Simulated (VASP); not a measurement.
# LuBRh3 (Pm-3m) in VASP: notebook, part 2 of 2

VASP 6.6.1.

### 4 Single point, r2SCAN

This run uses another cell than the first one, of 14.23 Å³/atom.

POSCAR reads:

```
LuBRh3
1.0
    4.1436010344      0.0000000000      0.0000000000
    0.0000000000      4.1436010344      0.0000000000
    0.0000000000      0.0000000000      4.1436010344
Lu B Rh
1 1 3
Direct
    0.0000000000      0.0000000000      0.0000000000
    0.5000000000      0.5000000000      0.5000000000
    0.0000000000      0.5000000000      0.5000000000
    0.5000000000      0.0000000000      0.5000000000
    0.5000000000      0.5000000000      0.0000000000
```

INCAR.step1 reads:

```
SYSTEM = LuBRh3
PREC = Accurate
ENCUT = 520
ISMEAR = -1
SIGMA = 0.1
LREAL = .FALSE.
LASPH = .TRUE.
NELM = 80
NBANDS = 44
GGA = PE
ALGO = Normal
EDIFF = 1E-4
LWAVE = .TRUE.
LCHARG = .FALSE.
```

INCAR.step2 reads:

```
SYSTEM = LuBRh3
PREC = Accurate
ENCUT = 520
EDIFF = 1E-6
ISMEAR = -1
SIGMA = 0.1
LREAL = .FALSE.
LASPH = .TRUE.
NELM = 80
ALGO = Normal
ISIF = 2
LWAVE = .FALSE.
LCHARG = .FALSE.
METAGGA = R2SCAN
LMIXTAU = .TRUE.
NBANDS = 44
ISTART = 1
```

KPOINTS reads:

```
regular mesh
0
G
  8 8 8
  0 0 0
```

Potentials or basis: VASP PAW PBE potentials, release 64 (Lu, B, Rh_pv).

Run with:

```
$ cat potpaw_PBE.64/Lu/POTCAR potpaw_PBE.64/B/POTCAR potpaw_PBE.64/Rh_pv/POTCAR > POTCAR
$ cp INCAR.step1 INCAR
$ mpirun -np 1 vasp_std > vasp.out
$ cp INCAR.step2 INCAR
$ mpirun -np 1 vasp_std > vasp.out
```

OUTCAR:

```text
SYSTEM = LuBRh3
   PREC = Accurate
   ENCUT = 520
   EDIFF = 1E-6
   ISMEAR = -1
   LREAL = .FALSE.
   LASPH = .TRUE.
   NELM = 80
   ISIF = 2
   METAGGA = R2SCAN
   ISTART = 1

 ion  position               nearest neighbor table
   1  0.000  0.000  0.000-   3 2.93   4 2.93   5 2.93   3 2.93   4 2.93   3 2.93   5 2.93   3 2.93
                             4 2.93   5 2.93   4 2.93   5 2.93
   2  0.500  0.500  0.500-   3 2.07   4 2.07   5 2.07   5 2.07   4 2.07   3 2.07
   3  0.000  0.500  0.500-   2 2.07   2 2.07   4 2.93   5 2.93   1 2.93   5 2.93   1 2.93   4 2.93
                             1 2.93   1 2.93   4 2.93   5 2.93   5 2.93   4 2.93
   4  0.500  0.000  0.500-   2 2.07   2 2.07   3 2.93   5 2.93   1 2.93   5 2.93   1 2.93   3 2.93
                             5 2.93   5 2.93   1 2.93   3 2.93   1 2.93   3 2.93
   5  0.500  0.500  0.000-   2 2.07   2 2.07   3 2.93   4 2.93   1 2.93   3 2.93   4 2.93   1 2.93
                             4 2.93   4 2.93   1 2.93   3 2.93   3 2.93   1 2.93

  LATTYP: Found a simple cubic cell.
 ALAT       =     4.1436010344

  Lattice vectors:

 A1 = (   4.1436010344,   0.0000000000,   0.0000000000)
 A2 = (   0.0000000000,   4.1436010344,   0.0000000000)
[... 185 lines left out ...]
 cond. band min:       8.0501688519   @ k =   0.3750   0.3750   0.2500
 fundamental gap:      0.0624366205
 Fermi energy:         8.0402307461

 k-point     1 :       0.0000    0.0000    0.0000
  band No.  band energies     occupation
      1     -49.0025      2.00000
      2     -39.8993      2.00000
      3     -39.8993      2.00000
      4     -39.8993      2.00000
      5     -39.3753      2.00000
      6     -39.3753      2.00000
[... 1117 lines left out ...]
     43      13.5229      0.00000
     44      14.0325      0.00000

 [... further k-points ...]

------------------------ aborting loop because EDIFF is reached ----------------------------------------

  FORCE on cell =-STRESS in cart. coord.  units (eV):
  Direction    XX          YY          ZZ          XY          YZ          ZX
  --------------------------------------------------------------------------------------
  -------------------------------------------------------------------------------------
  Total        0.3189585      0.3189585      0.3189585      0.0000000     -0.0000000     -0.0000000
  in kB        7.1830851      7.1830851      7.1830851      0.0000000     -0.0000000     -0.0000000
  external PRESSURE =       7.1830851 kB  Pullay stress =       0.0000000 kB

 VOLUME and BASIS-vectors are now :
 -----------------------------------------------------------------------------
  energy-cutoff  :      520.00
  volume of cell :       71.14
      direct lattice vectors                 reciprocal lattice vectors
     4.143601034  0.000000000  0.000000000     0.241335976  0.000000000  0.000000000
     0.000000000  4.143601034  0.000000000     0.000000000  0.241335976  0.000000000
     0.000000000  0.000000000  4.143601034     0.000000000  0.000000000  0.241335976

 POSITION                                       TOTAL-FORCE (eV/Angst)
 -----------------------------------------------------------------------------------
      0.00000      0.00000      0.00000         0.000000      0.000000      0.000000
      2.07180      2.07180      2.07180         0.000000      0.000000      0.000000
      0.00000      2.07180      2.07180         0.000000      0.000000      0.000000
      2.07180      0.00000      2.07180         0.000000      0.000000      0.000000
      2.07180      2.07180      0.00000         0.000000      0.000000      0.000000
 -----------------------------------------------------------------------------------
    total drift:                                0.000000     -0.000000     -0.000000

  FREE ENERGIE OF THE ION-ELECTRON SYSTEM (eV)
  ---------------------------------------------------
  free  energy   TOTEN  =      -122.1416465867 eV

  energy  without entropy=     -122.0448718130  energy(sigma->0) =     -122.09325920
```

OUTCAR.step1:

```text
SYSTEM = LuBRh3
   PREC = Accurate
   ENCUT = 520
   ISMEAR = -1
   LREAL = .FALSE.
   LASPH = .TRUE.
[... 1364 lines left out ...]
      0.00000      2.07180      2.07180         0.000000      0.000000      0.000000
      2.07180      0.00000      2.07180         0.000000      0.000000      0.000000
      2.07180      2.07180      0.00000         0.000000      0.000000      0.000000
 -----------------------------------------------------------------------------------
    total drift:                                0.000000     -0.000000     -0.000000

  FREE ENERGIE OF THE ION-ELECTRON SYSTEM (eV)
  ---------------------------------------------------
  free  energy   TOTEN  =       -36.9816423223 eV

  energy  without entropy=      -36.8807275600  energy(sigma->0) =      -36.93118494
```

Wall time 2 min (1 thread of Intel Xeon 6975P-C (Granite Rapids), shared host); peak memory 0.26 GiB.

Results:

* Free energy: -122.1416 eV
* Pressure: 0.7 GPa
* Band gap on the k mesh: zero (an odd number of electrons rules out a gap without spin polarisation)

Caveat: the PAW data sets were made with another functional, which shifts forces and pressure a little; spin-orbit coupling is left out, which moves the levels of the heavy elements.

### 5 Single point, r2SCAN

This run uses another cell than the first one, of 14.23 Å³/atom.

Edit POSCAR of step 4 so:

```diff
@@ -2,5 +2,5 @@
 1.0
-    4.1436010344      0.0000000000      0.0000000000
-    0.0000000000      4.1436010344      0.0000000000
-    0.0000000000      0.0000000000      4.1436010344
+    4.1436010300      0.0000000000      0.0000000000
+    0.0000000000      4.1436010300      0.0000000000
+    0.0000000000      0.0000000000      4.1436010300
 Lu B Rh
```

INCAR.step1 reads:

```
SYSTEM = LuBRh3
ALGO = Normal
EDIFF = 1E-4
ENCUT = 520
GGA = PE
ISMEAR = -1
LASPH = .TRUE.
LCHARG = .FALSE.
LREAL = .FALSE.
LWAVE = .TRUE.
NBANDS = 44
NELM = 80
PREC = Accurate
SIGMA = 0.1
```

INCAR.step2 reads:

```
SYSTEM = LuBRh3
ALGO = Normal
EDIFF = 1E-7
ENCUT = 520
ISIF = 2
ISMEAR = -1
ISTART = 1
LASPH = .TRUE.
LCHARG = .FALSE.
LMIXTAU = .TRUE.
LREAL = .FALSE.
LWAVE = .FALSE.
METAGGA = R2SCAN
NBANDS = 44
NELM = 80
PREC = Accurate
SIGMA = 0.1
```

KPOINTS reads:

```
k-points
0
G
  8 8 8
  0 0 0
```

Potentials or basis: VASP PAW PBE potentials, release 64 (Lu, B, Rh_pv).

Run with:

```
$ cat potpaw_PBE.64/Lu/POTCAR potpaw_PBE.64/B/POTCAR potpaw_PBE.64/Rh_pv/POTCAR > POTCAR
$ cp INCAR.step1 INCAR
$ mpirun -np 1 vasp_std > vasp.out
$ cp INCAR.step2 INCAR
$ mpirun -np 1 vasp_std > vasp.out
```

OUTCAR:

```text
SYSTEM = LuBRh3
   EDIFF = 1E-7
   ENCUT = 520
   ISIF = 2
   ISMEAR = -1
   ISTART = 1
   LASPH = .TRUE.
   LREAL = .FALSE.
   METAGGA = R2SCAN
   NELM = 80
   PREC = Accurate

 ion  position               nearest neighbor table
   1  0.000  0.000  0.000-   3 2.93   4 2.93   5 2.93   3 2.93   4 2.93   3 2.93   5 2.93   3 2.93
                             4 2.93   5 2.93   4 2.93   5 2.93
   2  0.500  0.500  0.500-   3 2.07   4 2.07   5 2.07   5 2.07   4 2.07   3 2.07
   3  0.000  0.500  0.500-   2 2.07   2 2.07   4 2.93   5 2.93   1 2.93   5 2.93   1 2.93   4 2.93
                             1 2.93   1 2.93   4 2.93   5 2.93   5 2.93   4 2.93
   4  0.500  0.000  0.500-   2 2.07   2 2.07   3 2.93   5 2.93   1 2.93   5 2.93   1 2.93   3 2.93
                             5 2.93   5 2.93   1 2.93   3 2.93   1 2.93   3 2.93
   5  0.500  0.500  0.000-   2 2.07   2 2.07   3 2.93   4 2.93   1 2.93   3 2.93   4 2.93   1 2.93
                             4 2.93   4 2.93   1 2.93   3 2.93   3 2.93   1 2.93

  LATTYP: Found a simple cubic cell.
 ALAT       =     4.1436010300

  Lattice vectors:

 A1 = (   4.1436010300,   0.0000000000,   0.0000000000)
 A2 = (   0.0000000000,   4.1436010300,   0.0000000000)
[... 185 lines left out ...]
 cond. band min:       8.0501989722   @ k =   0.3750   0.3750   0.2500
 fundamental gap:      0.0624367497
 Fermi energy:         8.0402585625

 k-point     1 :       0.0000    0.0000    0.0000
  band No.  band energies     occupation
      1     -49.0025      2.00000
      2     -39.8992      2.00000
      3     -39.8992      2.00000
      4     -39.8992      2.00000
      5     -39.3752      2.00000
      6     -39.3752      2.00000
[... 1117 lines left out ...]
     43      13.5229      0.00000
     44      14.0325      0.00000

 [... further k-points ...]

------------------------ aborting loop because EDIFF is reached ----------------------------------------

  FORCE on cell =-STRESS in cart. coord.  units (eV):
  Direction    XX          YY          ZZ          XY          YZ          ZX
  --------------------------------------------------------------------------------------
  -------------------------------------------------------------------------------------
  Total        0.3305758      0.3305758      0.3305758     -0.0000000     -0.0000000      0.0000000
  in kB        7.4447119      7.4447119      7.4447119     -0.0000000     -0.0000000      0.0000000
  external PRESSURE =       7.4447119 kB  Pullay stress =       0.0000000 kB

 VOLUME and BASIS-vectors are now :
 -----------------------------------------------------------------------------
  energy-cutoff  :      520.00
  volume of cell :       71.14
      direct lattice vectors                 reciprocal lattice vectors
     4.143601030  0.000000000  0.000000000     0.241335976  0.000000000  0.000000000
     0.000000000  4.143601030  0.000000000     0.000000000  0.241335976  0.000000000
     0.000000000  0.000000000  4.143601030     0.000000000  0.000000000  0.241335976

 POSITION                                       TOTAL-FORCE (eV/Angst)
 -----------------------------------------------------------------------------------
      0.00000      0.00000      0.00000         0.000000      0.000000      0.000000
      2.07180      2.07180      2.07180         0.000000      0.000000      0.000000
      0.00000      2.07180      2.07180         0.000000      0.000000      0.000000
      2.07180      0.00000      2.07180         0.000000      0.000000      0.000000
      2.07180      2.07180      0.00000         0.000000      0.000000      0.000000
 -----------------------------------------------------------------------------------
    total drift:                                0.000000     -0.000000     -0.000000

  FREE ENERGIE OF THE ION-ELECTRON SYSTEM (eV)
  ---------------------------------------------------
  free  energy   TOTEN  =      -122.1416456181 eV

  energy  without entropy=     -122.0448715572  energy(sigma->0) =     -122.09325859
```

Run time: 2 min. Hardware: 1 thread of Intel Xeon 6975P-C (Granite Rapids), shared host; peak memory 0.26 GiB.

What came out:

```yaml
Free_energy: -122.1416 eV
Pressure: 0.7 GPa
Band_gap_on_the_k_mesh: zero (an odd number of electrons rules out a gap without spin polarisation)
```

Caveat: the PAW data sets were made with another functional, which shifts forces and pressure a little; spin-orbit coupling is left out, which moves the levels of the heavy elements.

### 6 The runs side by side

```csv
cell,gap on the mesh (eV),pressure (GPa)
"a = 4.088 Å, 5 atoms",none,10.0
"a = 4.116 Å, 5 atoms",none,5.1
"a = 4.144 Å, 5 atoms",none,0.7
```

Alike in all rows: task single point; level r2SCAN; potentials or basis VASP PAW PBE potentials, release 64 (Lu, B, Rh_pv); no spin polarisation; k mesh 8 × 8 × 8; cutoff (eV) 520; smearing fermi-dirac 0.1 eV.

Caveats: the PAW data sets were made with another functional, which shifts forces and pressure a little; spin-orbit coupling is left out, which moves the levels of the heavy elements; the cell stands under pressure (at least some runs).

Total energies depend on the potentials used, so only differences within one code and one set of settings carry meaning.

The gap in the log of VASP goes by the Fermi energy; the results here count the filled bands.